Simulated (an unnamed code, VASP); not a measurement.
# SeBr4 (P31c) in two plane-wave programs, part 2 of 2

Aim: how closely do two programs agree when they are given the same cell, functional and k mesh? Of the first pair: The structure shown is the start of the unnamed-code relaxation below; VASP solves that cell, so the two are compared at the walk's first step.

VASP 6.6.1 and the unnamed code.

So far: The structure; the unnamed code: relaxation, PBEsol.

## Step 3: VASP: single point, PBEsol, start cell, pair 1

Level of this step: PBEsol; plane waves and PAW (Se, Br) (VASP).

The same cell, functional, mesh and smearing now go to VASP, with its own data sets.

Lines of VASP's logs that name or quote its potential files are left out.

INCAR

```
SYSTEM = SeBr4
PREC = Accurate
ENCUT = 400
EDIFF = 1E-06
NELM = 120
ISMEAR = -1
SIGMA = 0.01
LREAL = Auto
ALGO = Normal
GGA = PS
NBANDS = 328
LORBIT = 11
LWAVE = .FALSE.
LCHARG = .FALSE.
ISIF = 2
LASPH = .TRUE.
GGA_COMPAT = .FALSE.
EFERMI = MIDGAP
KPAR = 2
```

POSCAR

```
SeBr4
1.0
   10.7615640000      0.0000000000      0.0000000000
   -5.3807820000      9.3197880000      0.0000000000
    0.0000000000      0.0000000000     31.5013810000
Se Br
16 64
Direct
    0.9583409713      0.2182269597      0.9139979927
    0.9216600106      0.5592390084      0.6049810007
    0.2598860137      0.0416589948      0.9139979927
    0.0000000000      0.0000000000      0.2987169991
    0.5592390334      0.9216600206      0.1049809848
    0.7401140116      0.7817730403      0.4139980085
    0.2182270189      0.9583410052      0.4139980085
    0.0416589695      0.2598859545      0.4139980085
    0.6375790128      0.0783399794      0.6049810007
    0.3624210022      0.4407609916      0.1049809848
    0.0000000000      0.0000000000      0.7987170150
    0.3333333333      0.6666666667      0.2194210152
    0.6666666667      0.3333333333      0.7194209994
    0.0783399645      0.6375789878      0.1049809848
    0.4407609766      0.3624210122      0.6049810007
    0.7817730150      0.7401140455      0.9139979927
    0.4376720120      0.9223719467      0.5603320058
    0.9223720152      0.4376719728      0.0603319899
    0.4847000424      0.5623280272      0.5603320058
    0.2784109571      0.8611529576      0.9541780089
    0.8566669625      0.3032299662      0.6586749959
    0.2204570200      0.1884860471      0.3613289843
    0.9914890547      0.1871170246      0.2594139920
    0.3333333333      0.6666666667      0.0587990095
    0.5827419520      0.7215889460      0.9541780089
    0.8128830215      0.8043720522      0.2594139920
    0.0085109692      0.1956279478      0.7594140079
    0.8807440486      0.4951080432      0.7585309990
    0.9176689744      0.3563679775      0.8618850075
    0.5048919825      0.3856360252      0.7585309990
    0.8115140155      0.0319710062      0.3613289843
    0.7434439795      0.9241740263      0.0619800129
    0.0823310506      0.4386990348      0.3618849916
    0.6666666667      0.3333333333      0.5587989936
    0.8991130417      0.6144609727      0.1546720126
    0.7584960081      0.1671179645      0.9595319964
    0.5913780436      0.8328820355      0.4595320123
    0.4951079836      0.8807439611      0.2585310149
    0.5153000653      0.0776280533      0.0603319899
    0.3856360054      0.5048919568      0.2585310149
    0.7215890481      0.5827420109      0.4541779930
    0.0776280386      0.5153000261      0.5603320058
    0.6436320158      0.5613009652      0.8618850075
    0.4465630206      0.1433329814      0.6586749959
    0.0000000000      0.0000000000      0.4616420150
    0.1192559573      0.6143639748      0.2585310149
    0.1008869911      0.7153480315      0.6546719968
    0.1871169470      0.9914889695      0.7594140079
    0.0000000000      0.0000000000      0.9616419991
    0.8328820361      0.5913780442      0.9595319964
    0.3563680062      0.9176690500      0.3618849916
    0.1956279775      0.0085110305      0.2594139920
    0.4172579996      0.1388470424      0.4541779930
    0.6144609935      0.8991130485      0.6546719968
    0.3032300392      0.8566670186      0.1586750117
    0.1807300666      0.2565560504      0.0619800129
    0.2415039918      0.4086219558      0.4595320123
    0.5613009969      0.6436320225      0.3618849916
    0.2846519761      0.3855390273      0.6546719968
    0.5623280124      0.4846999739      0.0603319899
    0.2565559770      0.1807299694      0.5619799970
    0.1884860179      0.2204570533      0.8613290001
    0.4386989562      0.0823309500      0.8618850075
    0.6967700169      0.5534370524      0.6586749959
    0.6143640225      0.1192560389      0.7585309990
    0.7153479450      0.1008869515      0.1546720126
    0.1433329644      0.4465629476      0.1586750117
    0.8192700461      0.0758259737      0.5619799970
    0.5534369963      0.6967700338      0.1586750117
    0.0758260076      0.8192700306      0.0619800129
    0.3855389596      0.2846519685      0.1546720126
    0.7795430093      0.9680289938      0.8613290001
    0.9680289645      0.7795429467      0.3613289843
    0.0319709729      0.8115139529      0.8613290001
    0.1671179645      0.7584960087      0.4595320123
    0.9241740161      0.7434439496      0.5619799970
    0.1388470372      0.4172579891      0.9541780089
    0.8043720302      0.8128829754      0.7594140079
    0.8611529524      0.2784109467      0.4541779930
    0.4086219558      0.2415039913      0.9595319964
```

KPOINTS

```
Automatic mesh
0
Gamma
3 3 1
0 0 0
```

Potentials, in the order of the species: Se and Br (PBE family, release 64).

Command:

```sh
$ mpirun -np 8 vasp_std
```

Numbers of over 12 decimals in the logs are rounded to 6 here.

The program printed:

```text
[banner, memory and clock lines left out]
running    8 mpi-ranks, on    1 nodes
[...]
|                                                                             |
|           W    W    AA    RRRRR   N    N  II  N    N   GGGG   !!!           |
|           W    W   A  A   R    R  NN   N  II  NN   N  G    G  !!!           |
|           W    W  A    A  R    R  N N  N  II  N N  N  G       !!!           |
|           W WW W  AAAAAA  RRRRR   N  N N  II  N  N N  G  GGG   !            |
|           WW  WW  A    A  R   R   N   NN  II  N   NN  G    G                |
|           W    W  A    A  R    R  N    N  II  N    N   GGGG   !!!           |
|                                                                             |
|     For optimal performance we recommend to set                             |
|       NCORE = 2 up to number-of-cores-per-socket                            |
|     NCORE specifies how many cores store one orbital (NPAR=cpu/NCORE).      |
|     This setting can greatly improve the performance of VASP for DFT.       |
[...]
|                                                                             |
|     You enforced a specific xc type in the INCAR file but a different       |
|     [... a line on the potential file left out ...]
|     I HOPE YOU KNOW WHAT YOU ARE DOING!                                     |
|                                                                             |

 LDA part: xc-table for (Slater+PW92), standard interpolation
 POSCAR, INCAR and KPOINTS ok, starting setup
[...]
entering main loop
       N       E                     dE             d eps       ncg     rms          rms(c)
DAV:   1     0.378519307181E+04    0.37852E+04   -0.18557E+05  1968   0.110E+03
DAV:   2     0.245027207692E+03   -0.35402E+04   -0.34541E+04  2616   0.224E+02
DAV:   3    -0.199409141440E+03   -0.44444E+03   -0.43932E+03  2144   0.894E+01
DAV:   4    -0.209578088426E+03   -0.10169E+02   -0.10093E+02  2152   0.156E+01
[...]
DAV:  17    -0.190556774698E+03    0.68237E-05   -0.39986E-06  1656   0.380E-03    0.701E-03
DAV:  18    -0.190556772684E+03    0.20136E-05   -0.19563E-06  1200   0.235E-03    0.222E-03
DAV:  19    -0.190556772007E+03    0.67739E-06   -0.74960E-07  1072   0.133E-03
   1 F= -.19055677E+03 E0= -.19055677E+03  d E =0.000000E+00
```

Parts of OUTCAR (step 3):

```text
  FREE ENERGIE OF THE ION-ELECTRON SYSTEM (eV)
  ---------------------------------------------------
  free  energy   TOTEN  =      -190.5567720070 eV

  energy  without entropy=     -190.5567720070  energy(sigma->0) =     -190.55677201

[... 1 further part left out ...]
```

The run ends at a pressure of -1.29 GPa, with forces up to 0.27 eV/Å.

## Step 4: Comparison

Known differences besides the potentials themselves: the data sets hold 704 valence electrons in the unnamed code (on its default PAW (the set named soft_2) files) and 544 in VASP; the cutoff is 420 eV in the unnamed code and 400 eV in VASP (PREC = Accurate, projectors in real space); the unnamed code makes its cores anew for this functional, VASP keeps those of its PBE data sets. Total energies have different zeros and are not compared.

Forces on 10 of the 80 atoms, those with the largest forces and the largest differences (eV/Å; atoms numbered as in POSCAR):

```tsv
atom	unnamed code x, y, z	VASP x, y, z
Se4	0.000, 0.000, -0.044	0.000, 0.000, 0.003
Se11	0.000, 0.000, -0.044	0.000, 0.000, 0.003
Se16	-0.003, -0.008, -0.042	0.012, 0.026, -0.048
Br20	-0.179, 0.192, -0.124	-0.168, 0.175, -0.118
Br25	0.256, 0.058, -0.124	0.235, 0.058, -0.118
Br41	-0.077, 0.251, -0.124	-0.067, 0.233, -0.118
Br53	-0.179, -0.192, -0.124	-0.168, -0.175, -0.118
Br54	-0.104, 0.219, -0.156	-0.103, 0.210, -0.138
Br77	-0.077, -0.251, -0.124	-0.067, -0.233, -0.118
Br79	0.256, -0.058, -0.124	0.235, -0.058, -0.118
```

The forces differ by 14 meV/Å r.m.s., which is 11.9 % of the r.m.s. force of 0.122 eV/Å (both taken over all components).

## Step 5: unnamed code: relaxation, PBEsol

This run makes the geometry at which the two programs are then compared. The cell compared in this pair holds 2716.97 Å³, against 3159.45 Å³ for the pair before.

The structure compared here is the end of the unnamed-code relaxation.

This is the run of step 2 again, met here at its other cell.

## Step 6: VASP: single point, PBEsol, relaxed cell, pair 2

The same cell, functional, mesh and smearing now go to VASP, with its own data sets.

INCAR: that of step 3 with these lines changed.

```diff
@@ -2,3 +2,3 @@
 PREC = Accurate
-ENCUT = 400
+ENCUT = 500
 EDIFF = 1E-06
```

POSCAR

```
SeBr4
1.0
   10.3214354600      0.0000000000      0.0000000000
   -5.1607177300      8.9386253118      0.0000000000
    0.0000000000      0.0000000000     29.4492086450
Se Br
16 64
Direct
    0.9706951348      0.2282839702      0.9148102115
    0.9292550824      0.5575671117      0.6040475146
    0.2575888354      0.0293048652      0.9148102115
    0.0000000000      0.0000000000      0.2963815671
    0.5575671117      0.9292550824      0.1040475146
    0.7424111646      0.7717160298      0.4148102115
    0.2282839702      0.9706951348      0.4148102115
    0.0293048652      0.2575888354      0.4148102115
    0.6283120293      0.0707449176      0.6040475146
    0.3716879707      0.4424328883      0.1040475146
    0.0000000000      0.0000000000      0.7963815671
    0.3333333333      0.6666666667      0.2215987555
    0.6666666667      0.3333333333      0.7215987555
    0.0707449176      0.6283120293      0.1040475146
    0.4424328883      0.3716879707      0.6040475146
    0.7717160298      0.7424111646      0.9148102115
    0.4254837665      0.9213580361      0.5537422004
    0.9213580361      0.4254837665      0.0537422004
    0.4958742696      0.5745162335      0.5537422004
    0.2673046505      0.8347694269      0.9553138331
    0.8577944714      0.2972539664      0.6610308874
    0.2234586409      0.1980802301      0.3600922342
    0.9902113091      0.1929180837      0.2545625142
    0.3333333333      0.6666666667      0.0548458163
    0.5674647764      0.7326953495      0.9553138331
    0.8070819163      0.7972932254      0.2545625142
    0.0097886909      0.2027067746      0.7545625142
    0.8873595468      0.5034281290      0.7639935743
    0.9299388094      0.3705002762      0.8588706341
    0.4965718710      0.3839314178      0.7639935743
    0.8019197699      0.0253784108      0.3600922342
    0.7560787088      0.9365499536      0.0613326443
    0.0700611906      0.4405614668      0.3588706341
    0.6666666667      0.3333333333      0.5548458163
    0.8797614818      0.5889358191      0.1566282154
    0.7675051562      0.1852579848      0.9642194306
    0.5822471714      0.8147420152      0.4642194306
    0.5034281290      0.8873595468      0.2639935743
    0.5041257304      0.0786419639      0.0537422004
    0.3839314178      0.4965718710      0.2639935743
    0.7326953495      0.5674647764      0.4553138331
    0.0786419639      0.5041257304      0.5537422004
    0.6294997238      0.5594385332      0.8588706341
    0.4394594950      0.1422055286      0.6610308874
    0.0000000000      0.0000000000      0.4683421787
    0.1126404532      0.6160685822      0.2639935743
    0.1202385182      0.7091743374      0.6566282154
    0.1929180837      0.9902113091      0.7545625142
    0.0000000000      0.0000000000      0.9683421787
    0.8147420152      0.5822471714      0.9642194306
    0.3705002762      0.9299388094      0.3588706341
    0.2027067746      0.0097886909      0.2545625142
    0.4325352236      0.1652305731      0.4553138331
    0.5889358191      0.8797614818      0.6566282154
    0.2972539664      0.8577944714      0.1610308874
    0.1804712448      0.2439212912      0.0613326443
    0.2324948438      0.4177528286      0.4642194306
    0.5594385332      0.6294997238      0.3588706341
    0.2908256626      0.4110641809      0.6566282154
    0.5745162335      0.4958742696      0.0537422004
    0.2439212912      0.1804712448      0.5613326443
    0.1980802301      0.2234586409      0.8600922342
    0.4405614668      0.0700611906      0.8588706341
    0.7027460336      0.5605405050      0.6610308874
    0.6160685822      0.1126404532      0.7639935743
    0.7091743374      0.1202385182      0.1566282154
    0.1422055286      0.4394594950      0.1610308874
    0.8195287552      0.0634500464      0.5613326443
    0.5605405050      0.7027460336      0.1610308874
    0.0634500464      0.8195287552      0.0613326443
    0.4110641809      0.2908256626      0.1566282154
    0.7765413591      0.9746215892      0.8600922342
    0.9746215892      0.7765413591      0.3600922342
    0.0253784108      0.8019197699      0.8600922342
    0.1852579848      0.7675051562      0.4642194306
    0.9365499536      0.7560787088      0.5613326443
    0.1652305731      0.4325352236      0.9553138331
    0.7972932254      0.8070819163      0.7545625142
    0.8347694269      0.2673046505      0.4553138331
    0.4177528286      0.2324948438      0.9642194306
```

KPOINTS is that of step 3.

Command:

```sh
$ mpirun -np 8 vasp_std
```

The program printed:

```text
[banner, memory and clock lines left out]
running    8 mpi-ranks, on    1 nodes
[...]
[... a notice as in an earlier step ...]

 [... a notice as in an earlier step ...]

 LDA part: xc-table for (Slater+PW92), standard interpolation
 POSCAR, INCAR and KPOINTS ok, starting setup
[...]
entering main loop
       N       E                     dE             d eps       ncg     rms          rms(c)
DAV:   1     0.403283335685E+04    0.40328E+04   -0.21544E+05  1968   0.134E+03
DAV:   2     0.259752527010E+03   -0.37731E+04   -0.36694E+04  2608   0.239E+02
DAV:   3    -0.197808106313E+03   -0.45756E+03   -0.45131E+03  2184   0.940E+01
DAV:   4    -0.208684774880E+03   -0.10877E+02   -0.10791E+02  2152   0.163E+01
[...]
DAV:  14    -0.191746339732E+03   -0.24386E-04   -0.72839E-05  2456   0.135E-02    0.191E-02
DAV:  15    -0.191746345771E+03   -0.60393E-05   -0.10401E-05  2016   0.520E-03    0.195E-02
DAV:  16    -0.191746346604E+03   -0.83336E-06   -0.53717E-06  1672   0.352E-03
   1 F= -.19174635E+03 E0= -.19174635E+03  d E =0.000000E+00
```

Parts of OUTCAR (step 6):

```text
  FREE ENERGIE OF THE ION-ELECTRON SYSTEM (eV)
  ---------------------------------------------------
  free  energy   TOTEN  =      -191.7463466044 eV

  energy  without entropy=     -191.7463466044  energy(sigma->0) =     -191.74634660

[... 1 part as in an earlier step ...]
```

The run ends at a pressure of 0.05 GPa, with forces up to 0.043 eV/Å.

## Step 7: Side by side

What differs besides the data sets and the points named for the pairs above, as far as they apply: the data sets hold 704 valence electrons in the unnamed code (on its default PAW (the set named soft_2) files) and 544 in VASP; the cutoff is 420 eV in the unnamed code and 500 eV in VASP (PREC = Accurate, projectors in real space). Total energies have different zeros and are not compared.

The two programs side by side:

```tsv
quantity	unnamed code	VASP	difference
pressure (GPa)	0.00	0.05	-0.05
gap on the k mesh (eV)	2.043	2.042	+0.001
```

The largest component of a force difference here is 41 meV/Å. A gap on the mesh is an upper bound, since the band edges may lie between its points.

## Step 8: Outcome

```
r.m.s. force difference (single point, PBEsol, start cell, pair 1)   : 14 meV/Å
r.m.s. force difference (single point, PBEsol, relaxed cell, pair 2) : 15 meV/Å
```

What this shows: The r.m.s. force difference is 15 meV/Å (single point, PBEsol, relaxed cell, pair 2), beyond the 12 meV/Å picked in this series as the mark of a large difference. The data sets hold unlike numbers of valence electrons (704 in the unnamed code and 544 in VASP), so part of the differences may come from the potentials. What causes the difference of the single point, PBEsol, start cell, pair 1 pair stays open here. What causes the difference of the single point, PBEsol, relaxed cell, pair 2 pair stays open here. Such differences can come from data sets, numerical settings and the points named under the comparisons, not from the functional's error against experiment.

[Lines on the potential files, build, host, timing and source positions are cut from VASP's logs without a mark.]

[Logs are printed without paths, hosts, clocks, repeated set-up lines and the standing remarks that a program may print on its own settings, such as how far it seeks lower states.]

[Hosts, paths, dates, database ids (printed as entryN), source tags and the programs' standing remarks are cut or masked in the printed files.]

[VASP runs that did not converge can be left out without a line of their own.]
